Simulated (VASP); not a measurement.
# SiC2N4 (Pn-3m) in VASP: notebook, part 2 of 2

VASP 6.6.1. Earlier steps stand in the parts before.

### Step 4. Single point, PBEsol (19.92 Å³/atom)

This run uses another cell than the first one, of 19.92 Å³/atom.

The input, INCAR:

```
SYSTEM = SiC2N4
PREC = Accurate
ENCUT = 520
EDIFF = 1E-7
ISMEAR = 0
SIGMA = 0.02
LREAL = .False.
LASPH = .True.
NELM = 60
ALGO = Normal
ISIF = 2
LWAVE = .False.
LCHARG = .False.
GGA = PS
NBANDS = 45
```

The input, KPOINTS:

```
Automatic mesh
0
Gamma
  4 4 4
  0 0 0
```

The input, POSCAR:

```
SiC2N4
1.0
    6.5328954539      0.0000000000      0.0000000000
    0.0000000000      6.5328954539      0.0000000000
    0.0000000000      0.0000000000      6.5328954539
Si C N
2 4 8
Direct
    0.5000000000      0.5000000000      0.5000000000
    0.0000000000      0.0000000000      0.0000000000
    0.7500000000      0.2500000000      0.2500000000
    0.2500000000      0.2500000000      0.7500000000
    0.7500000000      0.7500000000      0.7500000000
    0.2500000000      0.7500000000      0.2500000000
    0.1447837319      0.8552162681      0.1447837319
    0.6447837319      0.6447837319      0.6447837319
    0.8552162681      0.8552162681      0.8552162681
    0.3552162681      0.6447837319      0.3552162681
    0.3552162681      0.3552162681      0.6447837319
    0.6447837319      0.3552162681      0.3552162681
    0.1447837319      0.1447837319      0.8552162681
    0.8552162681      0.1447837319      0.1447837319
```

Potentials or basis: VASP PAW PBE potentials, release 64 (Si, C, N).

On the command line:

```
> cat potpaw_PBE.64/Si/POTCAR potpaw_PBE.64/C/POTCAR potpaw_PBE.64/N/POTCAR > POTCAR
> mpirun -np 1 vasp_std > vasp.out
```

OUTCAR:

```text
SYSTEM = SiC2N4
   PREC = Accurate
   ENCUT = 520
   EDIFF = 1E-7
   ISMEAR = 0
   LREAL = .False.
   LASPH = .True.
   NELM = 60
   ISIF = 2
   GGA = PS

 ion  position               nearest neighbor table
   1  0.500  0.500  0.500-   8 1.64  10 1.64  11 1.64  12 1.64
   2  0.000  0.000  0.000-   7 1.64   9 1.64  13 1.64  14 1.64
   3  0.750  0.250  0.250-  12 1.19  14 1.19
   4  0.250  0.250  0.750-  11 1.19  13 1.19
   5  0.750  0.750  0.750-   8 1.19   9 1.19
   6  0.250  0.750  0.250-   7 1.19  10 1.19
[... 694 lines left out ...]
  energy-cutoff  :      520.00
  volume of cell :      278.82
      direct lattice vectors                 reciprocal lattice vectors
     6.532895454  0.000000000  0.000000000     0.153071484  0.000000000  0.000000000
     0.000000000  6.532895454  0.000000000     0.000000000  0.153071484  0.000000000
     0.000000000  0.000000000  6.532895454     0.000000000  0.000000000  0.153071484

 POSITION                                       TOTAL-FORCE (eV/Angst)
 -----------------------------------------------------------------------------------
      3.26645      3.26645      3.26645         0.000000     -0.000000      0.000000
      0.00000      0.00000      0.00000        -0.000000      0.000000      0.000000
      4.89967      1.63322      1.63322        -0.000000      0.000000      0.000000
      1.63322      1.63322      4.89967         0.000000      0.000000      0.000000
      4.89967      4.89967      4.89967        -0.000000      0.000000      0.000000
      1.63322      4.89967      1.63322        -0.000000      0.000000      0.000000
      0.94586      5.58704      0.94586        -0.098274      0.098274     -0.098274
      4.21230      4.21230      4.21230        -0.098274     -0.098274     -0.098274
      5.58704      5.58704      5.58704         0.098274      0.098274      0.098274
      2.32059      4.21230      2.32059         0.098274     -0.098274      0.098274
      2.32059      2.32059      4.21230         0.098274      0.098274     -0.098274
      4.21230      2.32059      2.32059        -0.098274      0.098274      0.098274
      0.94586      0.94586      5.58704        -0.098274     -0.098274      0.098274
      5.58704      0.94586      0.94586         0.098274     -0.098274     -0.098274
 -----------------------------------------------------------------------------------
    total drift:                               -0.000000     -0.000000     -0.000000

  FREE ENERGIE OF THE ION-ELECTRON SYSTEM (eV)
  ---------------------------------------------------
  free  energy   TOTEN  =      -121.3442979226 eV

  energy  without entropy=     -121.3442979226  energy(sigma->0) =     -121.34429792
```

OSZICAR:

```text
N       E                     dE             d eps       ncg     rms          rms(c)
DAV:   1     0.442999997077E+03    0.44300E+03   -0.29236E+04   900   0.120E+03
DAV:   2    -0.836876221642E+02   -0.52669E+03   -0.50769E+03  1206   0.294E+02
DAV:   3    -0.135616309209E+03   -0.51929E+02   -0.51566E+02  1083   0.992E+01
DAV:   4    -0.136667225985E+03   -0.10509E+01   -0.10459E+01  1120   0.164E+01
DAV:   5    -0.136697597073E+03   -0.30371E-01   -0.30345E-01  1107   0.244E+00    0.275E+01
DAV:   6    -0.122823371362E+03    0.13874E+02   -0.36970E+01  1040   0.257E+01    0.132E+01
DAV:   7    -0.121539708773E+03    0.12837E+01   -0.34353E+00  1051   0.804E+00    0.682E+00
DAV:   8    -0.121325202288E+03    0.21451E+00   -0.91158E-01  1094   0.397E+00    0.162E+00
DAV:   9    -0.121333270361E+03   -0.80681E-02   -0.44335E-02  1014   0.106E+00    0.602E-01
DAV:  10    -0.121341863533E+03   -0.85932E-02   -0.77285E-03   975   0.491E-01    0.172E-01
DAV:  11    -0.121343636569E+03   -0.17730E-02   -0.99005E-04  1040   0.157E-01    0.916E-02
DAV:  12    -0.121344298032E+03   -0.66146E-03   -0.54713E-04   970   0.132E-01    0.294E-02
DAV:  13    -0.121344295824E+03    0.22085E-05   -0.66180E-05  1091   0.363E-02    0.799E-03
DAV:  14    -0.121344297318E+03   -0.14946E-05   -0.63346E-06  1033   0.122E-02    0.321E-03
DAV:  15    -0.121344297940E+03   -0.62224E-06   -0.82887E-07  1000   0.555E-03    0.158E-03
DAV:  16    -0.121344297923E+03    0.17887E-07   -0.58804E-08   835   0.114E-03
   1 F= -.12134430E+03 E0= -.12134430E+03  d E =-.764265E-26
```

Run time: 93 s. Hardware: 1 thread of AMD EPYC 9R45 (Zen 5), shared host; peak memory 0.35 GiB.

What came out:

| Quantity | Value |
| --- | --- |
| Free energy | -121.3443 eV |
| Pressure | 7.7 GPa |
| Largest force | 0.170 eV/Å |
| Band gap on the k mesh | 4.35 eV (least direct gap 4.36 eV) |

Forces in eV/Å, atoms in the order of the input:
```
Si   0.000  0.000  0.000
Si   0.000  0.000  0.000
C    0.000  0.000  0.000
C    0.000  0.000  0.000
C    0.000  0.000  0.000
C    0.000  0.000  0.000
N   -0.098  0.098 -0.098
N   -0.098 -0.098 -0.098
N    0.098  0.098  0.098
N    0.098 -0.098  0.098
N    0.098  0.098 -0.098
N   -0.098  0.098  0.098
N   -0.098 -0.098  0.098
N    0.098 -0.098 -0.098
```

Caveat: the cell stands under pressure; the PAW data sets were made with another functional, which shifts forces and pressure a little. A k mesh can miss the band edges.

### Step 5. Single point, PBEsol (20.55 Å³/atom)

This run uses another cell than the first one, of 20.55 Å³/atom.

The input, INCAR:

```
SYSTEM = SiC2N4
PREC = Accurate ; ENCUT = 520
EDIFF = 1E-6 ; ISMEAR = 0
SIGMA = 0.02 ; LREAL = .False.
LASPH = .True. ; NELM = 80
ALGO = Normal ; ISIF = 2
LWAVE = .False. ; LCHARG = .False.
GGA = PS ; NBANDS = 45
```

The input, KPOINTS:

```
regular mesh
0
Gamma
  4 4 4
  0 0 0
```

The input, POSCAR:

```
SiC2N4
1.0
    6.6016678283      0.0000000000      0.0000000000
    0.0000000000      6.6016678283      0.0000000000
    0.0000000000      0.0000000000      6.6016678283
Si C N
2 4 8
Direct
    0.5000000000      0.5000000000      0.5000000000
    0.0000000000      0.0000000000      0.0000000000
    0.7500000000      0.2500000000      0.2500000000
    0.2500000000      0.2500000000      0.7500000000
    0.7500000000      0.7500000000      0.7500000000
    0.2500000000      0.7500000000      0.2500000000
    0.1451477386      0.8548522614      0.1451477386
    0.6451477386      0.6451477386      0.6451477386
    0.8548522614      0.8548522614      0.8548522614
    0.3548522614      0.6451477386      0.3548522614
    0.3548522614      0.3548522614      0.6451477386
    0.6451477386      0.3548522614      0.3548522614
    0.1451477386      0.1451477386      0.8548522614
    0.8548522614      0.1451477386      0.1451477386
```

On the command line:

```
> cat potpaw_PBE.64/Si/POTCAR potpaw_PBE.64/C/POTCAR potpaw_PBE.64/N/POTCAR > POTCAR
> mpirun -np 1 vasp_std > vasp.out
```

It took 84 s on 1 thread of AMD EPYC 9R45 (Zen 5), shared host; peak memory 0.36 GiB.

Results (log left out):

- Free energy: -121.6548 eV
- Pressure: 3.6 GPa
- Largest force: 0.153 eV/Å
- Band gap on the k mesh: 4.28 eV (least direct gap 4.30 eV)

Forces on the atoms (eV/Å):
```
Si   0.000  0.000  0.000
Si   0.000  0.000  0.000
C    0.000  0.000  0.000
C    0.000  0.000  0.000
C    0.000  0.000  0.000
C    0.000  0.000  0.000
N   -0.088  0.088 -0.088
N   -0.088 -0.088 -0.088
N    0.088  0.088  0.088
N    0.088 -0.088  0.088
N    0.088  0.088 -0.088
N   -0.088  0.088  0.088
N   -0.088 -0.088  0.088
N    0.088 -0.088 -0.088
```

Levels at points of the mesh, in eV from the valence-band top:
| k point | band 28 | band 29 | band 30 | band 31 | band 32 | band 33 | band 34 | band 35 | band 36 | band 37 |
| --- | --- | --- | --- | --- | --- | --- | --- | --- | --- | --- |
| (0.00, 0.00, 0.00) | -1.61 | -1.61 | 0.00 | 0.00 | 0.00 | 4.44 | 4.44 | 4.44 | 4.56 | 5.44 |
| (0.50, 0.00, 0.00) | -1.33 | -0.82 | -0.82 | -0.51 | -0.51 | 4.78 | 4.78 | 5.07 | 5.07 | 5.71 |
| (0.50, 0.50, 0.00) | -1.27 | -0.85 | -0.85 | -0.52 | -0.52 | 4.83 | 4.83 | 4.96 | 4.96 | 6.54 |
| (0.50, 0.50, 0.50) | -1.62 | -1.62 | -0.02 | -0.02 | -0.02 | 4.33 | 4.33 | 4.33 | 5.45 | 5.45 |

Caveat: the cell stands under pressure; the PAW data sets were made with another functional, which shifts forces and pressure a little. A k mesh can miss the band edges.

### Step 6. Overview

```tsv
cell	gap on the mesh (eV)	pressure (GPa)	largest force (eV/Å)
a = 6.391 Å, 14 atoms	4.44	17.8	0.22
a = 6.463 Å, 14 atoms	4.41	12.3	0.19
a = 6.533 Å, 14 atoms	4.35	7.7	0.17
a = 6.602 Å, 14 atoms	4.28	3.6	0.15
```

Alike in all rows: task single point; level PBEsol; potentials or basis VASP PAW PBE potentials, release 64 (Si, C, N); no spin polarisation; k mesh 4 × 4 × 4; cutoff (eV) 520; smearing gaussian 0.02 eV.

Caveats: the cell stands under pressure; the PAW data sets were made with another functional, which shifts forces and pressure a little.

Absolute energies hang on the potentials; compare differences alone.
